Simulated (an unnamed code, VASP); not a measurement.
# K2Se in two plane-wave programs, part 2 of 2

Wanted: the spread between two codes on one cell, functional and k mesh. The cell is taken from a series of VASP runs on this material, whose earlier steps may have relaxed, scaled or displaced it; both programs get it as it stands.

VASP 6.6.1 and the unnamed code.

So far: The starting structure; VASP: relaxation of cell and atoms, PBEsol; the unnamed code: relaxation of cell and atoms, PBEsol.

## (4) Differences

Known differences besides the potentials themselves: both relaxations stop at a tolerance, which leaves soft axes loose, and VASP keeps its plane-wave basis; the data sets hold 34 valence electrons in the unnamed code (default PAW (the set named soft_2) files) and 24 in VASP; the cutoff is 420 eV in the unnamed code and 450 eV in VASP; the unnamed code makes its cores anew for this functional, VASP keeps those of its PBE data sets; VASP leaves aspherical gradient terms in its spheres out (LASPH is not set), the unnamed code keeps them; the unnamed code adds a Pulay correction to the stress that steers its cell, VASP none. Total energies have different zeros and are not compared.

The two programs side by side:

| quantity | unnamed code | VASP | difference |
| --- | --- | --- | --- |
| volume (Å³) | 110.39 | 110.56 | -0.16 % |
| edge a after relaxation, in the typed setting (Å) | 5.385 | 5.387 | -0.05 % |

The walks stopped with -0.03 GPa left in the unnamed code and 0.00 GPa in VASP; each walk ends within a tolerance, so the volume difference is uncertain by about these residues over the bulk modulus, most in soft cells.

## (5) the unnamed code: relaxation of cell and atoms, PBEsol with D3(BJ)

The relaxed volume is the usual yardstick between codes: its relative difference is about their pressure difference at one cell divided by the bulk modulus. The cell compared in this pair holds 104.03 Å³, against 110.56 Å³ for the pair before.

The cell is taken from a series of VASP runs on this material, whose earlier steps may have relaxed, scaled or displaced it; both programs get it as it stands.

input.yaml

```yaml
crystal:
  lattice:
    - [0.0, 3.732919722, 3.732919722]
    - [3.732919722, 0.0, 3.732919722]
    - [3.732919722, 3.732919722, 0.0]
  atoms:
    - { symbol: Se, position: [0.0, 0.0, 0.0] }
    - { symbol: K, position: [0.75, 0.75, 0.75] }
    - { symbol: K, position: [0.25, 0.25, 0.25] }
hamiltonian:
  xc: pbesol
  pseudopotentials: { kind: paw }
  dispersion: d3bj
kpoints:
  mp_grid: { grid: [6, 6, 6] }
scf:
  occupations: { method: gaussian, width: 0.03 }
relax:
  f_tol: 0.01
  max_steps: 60
  cell: { stress_tol: 0.05 }
output:
  forces: true
  stress: true
```

The run is started by

```console
dft run input.yaml --threads 4 --pin off --max-ram 9216MiB --backend cpu --events-out ev --progress --plain --runs-dir out
```

Numbers of over 12 decimals in the logs are rounded to 6 here.

Output:

```text
[...]
Crystal: 3 atoms, lattice volume = 104.034 Å³
Basis set: ecut = 420 eV, 2085 PW (Γ), exchange–correlation on 72×72×72 points (8 copies of the dense FFT grid, shifted against one another)
Bands: 21, of which v1, the nominal top of the filled ones, is band 17 counted from 1 (16 counted from 0)
Symmetry: 48 space group operations
[...]
k-points: 16 of 216
[...]
-0.000000      -0.000000      -0.028194
  P = ⅓ Tr σ = -0.0282 GPa (-0.282 kbar)
--- Relaxed structure (2 steps of the walk, 2 accepted, 1 SCFs on fresh bases) ---
[...]
cell:  # Å, volume = 103.8288 Å³
    - [0, 3.730462, 3.730462]
    - [3.730462, 0, 3.730462]
    - [3.730462, 3.730462, 0]
  atoms:
    - { symbol: Se, position: [0, 0, 0] }
    - { symbol: K, position: [0.750000, 0.750000, 0.750000] }
    - { symbol: K, position: [0.25, 0.25, 0.25] }
[key lines of the parts left out:]
SCF converged after 5 iterations
Free energy (F): -8460.245029 eV
Fermi energy:    4.414463 eV
```

It took 1.6 s on 4 threads of Arm Neoverse V2, shared host; peak memory 0.39 GiB.

## (6) VASP: relaxation of cell and atoms, PBEsol with D3(BJ)

The same cell, functional, mesh and smearing now go to VASP, with its own data sets and cutoff.

INCAR

```
SYSTEM = K2Se
PREC = Accurate
ENCUT = 450
EDIFF = 1E-06
NELM = 100
ISMEAR = 0
SIGMA = 0.03
LREAL = .FALSE.
ALGO = Normal
GGA = PS
IVDW = 12
NBANDS = 18
LORBIT = 11
LWAVE = .FALSE.
LCHARG = .FALSE.
KPAR = 4
IBRION = 2
NSW = 50
ISIF = 3
EDIFFG = -0.006
```

POSCAR

```
K2Se
1.0
    0.0000000000      3.7329197220      3.7329197220
    3.7329197220      0.0000000000      3.7329197220
    3.7329197220      3.7329197220      0.0000000000
Se K
1 2
Direct
    0.0000000000      0.0000000000      0.0000000000
    0.7500000000      0.7500000000      0.7500000000
    0.2500000000      0.2500000000      0.2500000000
```

KPOINTS

```
Automatic mesh
0
Gamma
6 6 6
0 0 0
```

The projector-augmented-wave data sets are Se and K_sv (PBE family, release 64).

The run is started by

```console
mpirun -np 4 vasp_std
```

Output:

```text
[banner, memory and clock lines left out]
running    4 mpi-ranks, on    1 nodes
[...]
[... a notice as in an earlier step ...]

 LDA part: xc-table for (Slater+PW92), standard interpolation
 POSCAR, INCAR and KPOINTS ok, starting setup
[...]
entering main loop
       N       E                     dE             d eps       ncg     rms          rms(c)
DAV:   1     0.141265717145E+03    0.14127E+03   -0.10265E+04   576   0.104E+03
DAV:   2     0.466307943389E+00   -0.14080E+03   -0.13649E+03   652   0.292E+02
DAV:   3    -0.101295449662E+02   -0.10596E+02   -0.10565E+02  1070   0.621E+01
DAV:   4    -0.103659368588E+02   -0.23639E+00   -0.23630E+00   832   0.866E+00
[...]
DAV:  12    -0.935481799015E+01   -0.10494E-03   -0.31594E-04   612   0.683E-02    0.340E-02
DAV:  13    -0.935481295512E+01    0.50350E-05   -0.47047E-05   734   0.214E-02    0.637E-03
DAV:  14    -0.935481276998E+01    0.18514E-06   -0.29817E-06   634   0.847E-03
   1 F= -.10089044E+02 E0= -.10089044E+02  d E =-.100890E+02
[...]
reached required accuracy - stopping structural energy minimisation
```

OUTCAR, selected parts (step 6):

```text
 Edisp (eV)   -0.73423

  Total       0.00665     0.00665     0.00665     0.00000     0.00000    -0.00000
  in kB       0.10234     0.10234     0.10234     0.00000     0.00000    -0.00000
  external pressure =        0.10 kB  Pullay stress =        0.00 kB

 POSITION                                       TOTAL-FORCE (eV/Angst)
 -----------------------------------------------------------------------------------
      0.00000      0.00000      0.00000         0.000000      0.000000      0.000000
      5.59938      5.59938      5.59938         0.000000      0.000000      0.000000
      1.86646      1.86646      1.86646        -0.000000     -0.000000     -0.000000
 -----------------------------------------------------------------------------------
    total drift:                               -0.000000     -0.000000      0.000000

  FREE ENERGIE OF THE ION-ELECTRON SYSTEM (eV)
  ---------------------------------------------------
  free  energy   TOTEN  =       -10.0890437713 eV

  energy  without entropy=      -10.0890437713  energy(sigma->0) =      -10.08904377

[... 2 parts as in an earlier step ...]

[... 2 further parts left out ...]
[key lines of the parts left out:]
E-fermi :  -0.2389
```

## (7) Comparison

Both answers:

| quantity | unnamed code | VASP | difference |
| --- | --- | --- | --- |
| volume (Å³) | 103.83 | 104.03 | -0.20 % |
| edge a after relaxation, in the typed setting (Å) | 5.276 | 5.279 | -0.06 % |

The walks stopped with -0.03 GPa left in the unnamed code and 0.01 GPa in VASP; each walk ends within a tolerance, so the volume difference is uncertain by about these residues over the bulk modulus, most in soft cells.

## (8) What came out

| Item | Value |
| --- | --- |
| difference in volume (relaxation of cell and atoms, PBEsol) | -0.16 % |
| difference in volume (relaxation of cell and atoms, PBEsol with D3(BJ)) | -0.20 % |

What this shows: The difference in volume is -0.20 % (relaxation of cell and atoms, PBEsol with D3(BJ)), within the 1.2 % picked in this series as the mark of a large difference, as far as the stopping tolerances let one tell. Such differences can come from data sets, numerical settings and the points named under the comparisons, not from the functional's error against experiment.

[Lines on the potential files, build, host, timing and source positions are cut from VASP's logs without a mark.]

[Logs are printed without paths, hosts, clocks, repeated set-up lines and the standing remarks that a program may print on its own settings, such as how far it seeks lower states.]

[Hosts, paths, dates, database ids (printed as entryN), source tags and the programs' standing remarks are cut or masked in the printed files.]
